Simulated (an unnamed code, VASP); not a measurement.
## Cross-check of HW4S8I between VASP and the unnamed code

Wanted: the spread between two codes on one cell, functional and k mesh.

Calculated with the unnamed code; plane waves, with VASP 6.6.1 beside it; single point at LDA.

## Step 1: The starting structure

The cell holds 14 atoms: 8 S, 4 W, 1 I and 1 H. Cell: a = 6.316 Å, b = 6.316 Å, c = 22.501 Å, α = 90.0°, β = 90.0°, γ = 120.0°. It derives from WS2. HI (tilted) over a hollow site of the (0 0 1) slab of WS2, cut from the database cell (so at first; earlier steps may have moved the atoms). Vacuum lies along c.

## Step 2: unnamed code: single point, LDA

The unnamed code runs on its default PAW (the set named soft_2) files.

A single point gives forces, pressure and levels at one fixed geometry, so differences don't come from the geometry; what else differs is listed under the comparison.

Input file input.yaml:

```yaml
crystal:
  lattice:
    - [6.3160015371, 0.0, 0.0]
    - [-3.1580007687, 5.4698177815, 0.0]
    - [0.0, 0.0, 22.500855307]
  atoms:
    - { symbol: S, position: [0.66666667, 0.33333333, 0.33776494] }
    - { symbol: S, position: [0.66666667, 0.83333333, 0.33776494] }
    - { symbol: S, position: [0.16666667, 0.33333333, 0.33776494] }
    - { symbol: S, position: [0.16666667, 0.83333333, 0.33776494] }
    - { symbol: S, position: [0.6682105135, 0.3329080731, 0.47531756] }
    - { symbol: S, position: [0.6680451495, 0.835175241, 0.4753265758] }
    - { symbol: S, position: [0.1671121563, 0.3336928444, 0.4755880331] }
    - { symbol: S, position: [0.167470036, 0.8337178751, 0.475609488] }
    - { symbol: W, position: [0.3340429338, 0.1669374982, 0.4067681275] }
    - { symbol: W, position: [0.3340244378, 0.6671531284, 0.4067308403] }
    - { symbol: W, position: [0.8339881466, 0.1669923589, 0.4063750836] }
    - { symbol: W, position: [0.833724316, 0.6668648932, 0.4067287254] }
    - { symbol: I, position: [0.4714295017, 0.4842118204, 0.6132732993] }
    - { symbol: H, position: [0.6863331914, 0.5685456008, 0.6632097188] }
hamiltonian:
  xc: lda
  pseudopotentials: { kind: paw }
kpoints:
  mp_grid: { grid: [3, 3, 1] }
scf:
  occupations: { method: gaussian, width: 0.05 }
  n_extra_bands: 7
efield:
  axis: 3
  dipole_correction: true
  ramp_width: 0.04
output:
  forces: true
  eigenvalues: true
  write_density: true
  write_potential: true
  elf: true
  volumetric_format: npy
```

Started as:

```console
$ dft run input.yaml --threads 4 --pin off --max-ram 9216MiB --backend cpu --events-out ev --progress --plain --runs-dir out
```

Numbers of over 12 decimals in the logs are rounded to 6 here.

The log of the run:

```text
scf.n_extra_bands = 7 over 61 filled bands (N_el = 122.0): the run solves 68 bands
Engine: dft, aarch64-unknown-linux-gnu
Pseudopotentials: kind: paw
Pseudopotential: S, paw, valence charge 6, recommended cutoff 420 eV (normal), S.paw
Pseudopotential: W, paw, valence charge 14, recommended cutoff 420 eV (normal), W.paw
Pseudopotential: I, paw, valence charge 17, recommended cutoff 420 eV (normal), I.paw
Pseudopotential: H, paw, valence charge 1, recommended cutoff 420 eV (normal), H.paw
Functional definition: SPW92
  exchange = slater_x
  correlation = pw_c
Crystal: 14 atoms, lattice volume = 777.346 Å³
Basis set: ecut = 420 eV, 15231 PW (Γ)
Bands: 68, of which v1, the nominal top of the filled ones, is band 61 counted from 1 (60 counted from 0)
Symmetry: 1 space group operations
Space group: P1 (ITA 1), of the structure as read, at distance tolerance 9.2e-5 Å
k-points: 5 of 9 (time reversal used)
Non-local potential: S, projectors of the file, l = 0: 2, l = 1: 2, l = 2: 2
Non-local potential: W, projectors of the file, l = 0: 3, l = 1: 2, l = 2: 2, l = 3: 1
Non-local potential: I, projectors of the file, l = 0: 2, l = 1: 2, l = 2: 2, l = 3: 2
Non-local potential: H, projectors of the file, l = 0: 2, l = 1: 1
PAW form: soft (Blöchl's): semilocal exchange-correlation on the pseudo side does not see the compensation charge
PAW frozen core: S, regenerated for the run's functional, and the local potential with it (the file was generated under x = pbe(κ = 0.804, μ = 0.219515), c = pbe(β = 0.066725))
PAW frozen core: W, regenerated for the run's functional, and the local potential with it (the file was generated under x = pbe(κ = 0.804, μ = 0.219515), c = pbe(β = 0.066725))
PAW frozen core: I, regenerated for the run's functional, and the local potential with it (the file was generated under x = pbe(κ = 0.804, μ = 0.219515), c = pbe(β = 0.066725))
PAW one-centre angular grid: S, 110 points (default); XC on 64 Gauss nodes
PAW one-centre angular grid: W, 590 points (default); XC on 64 Gauss nodes
PAW one-centre angular grid: I, 590 points (default); XC on 64 Gauss nodes
PAW one-centre angular grid: H, 110 points (default); XC on 64 Gauss nodes
Initial density: superposition of atomic densities (neutral atoms: chi_scale 0, normalization atom), corrected by the library's trained network
Initial wavefunctions: pseudopotential atomic-orbital guess
Functional: x = slater, c = lda
SCF iter   1: F=—  HF=-54857.501225 eV  |F-HF|=—  |Δ(HF+E_count)|=         —  Δρ=6.28e-3  dr2=7.26e-1  ethr=1.77e-3  p=0.016 e·Å  D=3.80e-3 V/Å  ΔV_dip=-0.09 eV  dr2_dipole=1.33e-2  V_vac-E_F(+/−)=5.32/5.40 eV  ⟨swp⟩=8.0  Hψ=1503  notcnv=0
efield: sawtooth ramp at fractional position 0.9805 (placed from the atoms, in the widest stretch of the axis that holds none; the zero of the levels goes with the place), width 0.0400; the density the first Hamiltonian is built on has a dipole p = 0.016 e·Å; the dipole correction subtracts the counter field D = 3.80e-3 V/Å, which shifts the + side's vacuum level by -0.09 eV against the − side's; the planar-averaged density in the ramp window peaks in size at 4.1e-5 e/Å³
preconditioner: auto → Resta (q_TF=auto, 2.004 Å⁻¹)  ε∞=3.3  [insulator: Δε(μ)=1.573 eV  Ē_g=7.839 eV  σ=0.050 eV  W_gap=1.00  n_scr=86 (ndim 8)  ℏωp=11.9 eV  f_vac=0.634  D(μ)=0.00/eV (n_scr^D=0)  ε∞_Penn≈3.3  vacuum switching on, ρ_ref=4.5e-3 e/Å³]
SCF iter   2: F=—  HF=-54857.418216 eV  |F-HF|=—  |Δ(HF+E_count)|=   8.30e-2  Δρ=3.51e-3  dr2=1.95e-1  ethr=5.95e-4  p=0.078 e·Å  D=1.80e-2 V/Å  ΔV_dip=-0.41 eV  dr2_dipole=5.14e-4  V_vac-E_F(+/−)=4.66/5.06 eV  ⟨swp⟩=3.6  Hψ=628  notcnv=0  defer=9
SCF iter   3: F=—  HF=-54857.388741 eV  |F-HF|=—  |Δ(HF+E_count)|=   2.95e-2  Δρ=1.55e-3  dr2=1.25e-2  ethr=1.59e-4  p=0.068 e·Å  D=1.58e-2 V/Å  ΔV_dip=-0.36 eV  dr2_dipole=5.82e-4  V_vac-E_F(+/−)=4.77/5.13 eV  ⟨swp⟩=2.6  Hψ=523  notcnv=0  defer=9
SCF iter   4: F=—  HF=-54857.389722 eV  |F-HF|=—  |Δ(HF+E_count)|=   9.81e-4  Δρ=4.03e-4  dr2=4.80e-3  ethr=1.02e-5  p=0.084 e·Å  D=1.96e-2 V/Å  ΔV_dip=-0.44 eV  dr2_dipole=6.34e-4  V_vac-E_F(+/−)=4.65/5.09 eV  ⟨swp⟩=2.0  Hψ=531  notcnv=0  defer=9
SCF iter   5: F=—  HF=-54857.389468 eV  |F-HF|=—  |Δ(HF+E_count)|=   2.55e-4  Δρ=1.68e-4  dr2=7.21e-4  ethr=3.93e-6  p=0.077 e·Å  D=1.79e-2 V/Å  ΔV_dip=-0.40 eV  dr2_dipole=1.13e-4  V_vac-E_F(+/−)=4.65/5.05 eV  ⟨swp⟩=2.0  Hψ=493  notcnv=0  defer=9
SCF iter   6: F=—  HF=-54857.389460 eV  |F-HF|=—  |Δ(HF+E_count)|=   8.30e-6  Δρ=6.00e-5  dr2=5.88e-5  ethr=5.91e-7  p=0.079 e·Å  D=1.84e-2 V/Å  ΔV_dip=-0.42 eV  dr2_dipole=2.82e-6  V_vac-E_F(+/−)=4.63/5.05 eV  ⟨swp⟩=2.0  Hψ=426  notcnv=0  defer=9
SCF iter   7: F=—  HF=-54857.389298 eV  |F-HF|=—  |Δ(HF+E_count)|=   1.62e-4  Δρ=2.82e-5  dr2=1.80e-5  ethr=4.82e-8  p=0.079 e·Å  D=1.85e-2 V/Å  ΔV_dip=-0.42 eV  dr2_dipole=5.13e-7  V_vac-E_F(+/−)=4.63/5.05 eV  ⟨swp⟩=2.0  Hψ=496  notcnv=0  defer=9
SCF iter   8: F=—  HF=-54857.389299 eV  |F-HF|=—  |Δ(HF+E_count)|=   1.55e-6  Δρ=2.24e-5  dr2=1.14e-5  ethr=1.48e-8  p=0.079 e·Å  D=1.84e-2 V/Å  ΔV_dip=-0.41 eV  dr2_dipole=8.38e-8  V_vac-E_F(+/−)=4.63/5.04 eV  ⟨swp⟩=2.0  Hψ=486  notcnv=0  defer=9
SCF iter   9: F=—  HF=-54857.389299 eV  |F-HF|=—  |Δ(HF+E_count)|=   5.57e-7  Δρ=7.98e-6  dr2=1.52e-6  ethr=9.37e-9  p=0.079 e·Å  D=1.84e-2 V/Å  ΔV_dip=-0.41 eV  dr2_dipole=2.18e-8  V_vac-E_F(+/−)=4.63/5.04 eV  ⟨swp⟩=2.0  Hψ=455  notcnv=0  defer=9
SCF iter  10: F=—  HF=-54857.389299 eV  |F-HF|=—  |Δ(HF+E_count)|=   1.66e-8  Δρ=3.22e-6  dr2=2.50e-7  ethr=1.24e-9  p=0.079 e·Å  D=1.84e-2 V/Å  ΔV_dip=-0.41 eV  dr2_dipole=2.91e-9  V_vac-E_F(+/−)=4.63/5.04 eV  ⟨swp⟩=2.2  Hψ=533  notcnv=0  defer=9
SCF iter  11: F=-54857.389299 eV  HF=-54857.389299 eV  |F-HF|=3.87e-9  |Δ(HF+E_count)|=   1.15e-8  Δρ=7.58e-7  dr2=1.27e-8  ethr=8.20e-11  p=0.079 e·Å  D=1.84e-2 V/Å  ΔV_dip=-0.41 eV  dr2_dipole=1.92e-11  V_vac-E_F(+/−)=4.63/5.04 eV  ⟨swp⟩=18.4  Hψ=3050  notcnv=0
SCF 1 converged in 11 iterations: F = -54857.389299 eV  dr2 = 1.27e-8
  greatest PAW one-centre occupation: 1.000 electrons in one spin orbital (limit 2), on the W atom at site 8 (counted from 0), in its partial waves of l = 0
WARN: The output density's exchange-correlation potential varies sharply where the density is thin. Do not read a vacuum level from v_tot or v_xc, or from such a field of the output density. On a cell that repeats whose density bears no net charge and no dipole along the vacuum's axis use v_es (v_loc + v_h of the components); under efield.dipole_correction with no amplitude use v_es + v_field, which holds any externa [...]
SCF converged after 11 iterations
Free energy (F): -54857.389299 eV
Harris-Foulkes:  -54857.389299 eV  (|F-HF|=3.87e-9)
Internal energy: -54857.389299 eV  (E = F + TS)
E sigma→0 (E₀):  -54857.389299 eV
Fermi energy:    0.304023 eV
Dipole field:    D = 0.018415 V/Å  (p = 0.079111 e·Å, saw-weighted, corrected)
Work function:   Φ+ = 4.6273 eV   Φ− = 5.0417 eV
Levels:          The Fermi level and band energies are counted from a zero that moves with the ramp; work functions are not
--- Per-component energies (eV) ---
  E_band       = -2452.837352
  E_kinetic    = 2876.423798
  E_local      = -82168.167233  (includes V_loc(G=0)·N_el)
  E_nonlocal   = 176.768095
  E_hartree    = 39724.288408
  E_xc         = -1970.522202
  E_vxc        = -1803.117676  (∫ρ·V_xc dr)
  E_paw        = -42450.112569  (= ΣΔE_a)
  E_vpaw       = -986.487902  (= ΣTr[D̂ρ^β])
  E_aug_tail   = -0.001286  (compensation charges beyond the density's cutoff)
  E_efield     = 0.000728  (sawtooth field / dipole correction)
  E_vefield    = 3.184075  (∫n·V_field dr)
  E_ewald      = 28950.793556
  E_core_change = 3.139407  (= ΣΔE_core)
  E_smearing   = -0.000000  (= −TS)
  E_closure    = -0.000000  (closes the sum)
  Σ components = -54857.389299   (vs F -54857.389299, Δ=0.00e0)
--- Forces (eV/Å), atoms counted from 1 ---
  atom   1  S     -0.00556306     0.02976834    -0.01022725
  atom   2  S      0.02588592    -0.01859817    -0.01208061
  atom   3  S      0.07846353     0.04305914     0.03454584
  atom   4  S      0.02224454     0.01918398     0.05975444
  atom   5  S     -0.01596365     0.01040992     0.01963386
  atom   6  S      0.00296758    -0.01701911     0.01695792
  atom   7  S     -0.00154874    -0.00303257     0.00013417
  atom   8  S     -0.02206811    -0.01015212     0.01818561
  atom   9  W      0.00641337    -0.00491581    -0.03835977
  atom  10  W     -0.00316447     0.00719518    -0.03825420
  atom  11  W     -0.01413965    -0.00746637    -0.03110563
  atom  12  W     -0.00993246    -0.00758927    -0.03011071
  atom  13  I      0.01620240    -0.01261054     0.07171147
  atom  14  H     -0.07980177    -0.02823412    -0.05873382
  max |Σ_I F_I| component: 2.05e-3 eV/Å
--- Band table (eV; the first three rows and the last of 5) ---
  k-point 0: bands = [... 57 lower, -1.5541, -1.4818, -1.4424, -0.5776, 2.2714, 2.2724, 2.2729, 2.3256, ... 3 higher]
  k-point 1: bands = [... 57 lower, -1.6329, -1.2648, -1.2384, -0.9286, 1.8050, 1.9432, 1.9738, 1.9974, ... 3 higher]
  k-point 2: bands = [... 57 lower, -1.6034, -1.2573, -1.2430, -0.9281, 1.7933, 1.9611, 1.9751, 1.9935, ... 3 higher]
  k-point 4: bands = [... 57 lower, -1.6405, -1.2637, -1.2392, -0.9320, 1.8052, 1.9472, 1.9743, 1.9975, ... 3 higher]
```

It took 11 s on 4 threads of Arm Neoverse V1, shared host; peak memory 1.4 GiB; 44 s of CPU time.

In the SCF lines HF is the Harris–Foulkes energy and dr2 the Hartree energy of the density residual, in eV; the loop may stop once dr2 is under the threshold and the program's other checks hold. Hψ counts applications of the Hamiltonian.

(Continued in part 2 of 2.)

[Lines on the potential files, build, host, timing and source positions are cut from VASP's logs without a mark.]

[Logs are printed without paths, hosts, clocks, repeated set-up lines and the standing remarks that a program may print on its own settings, such as how far it seeks lower states.]

[Hosts, paths, dates, database ids (printed as entryN), source tags and the programs' standing remarks are cut or masked in the printed files.]
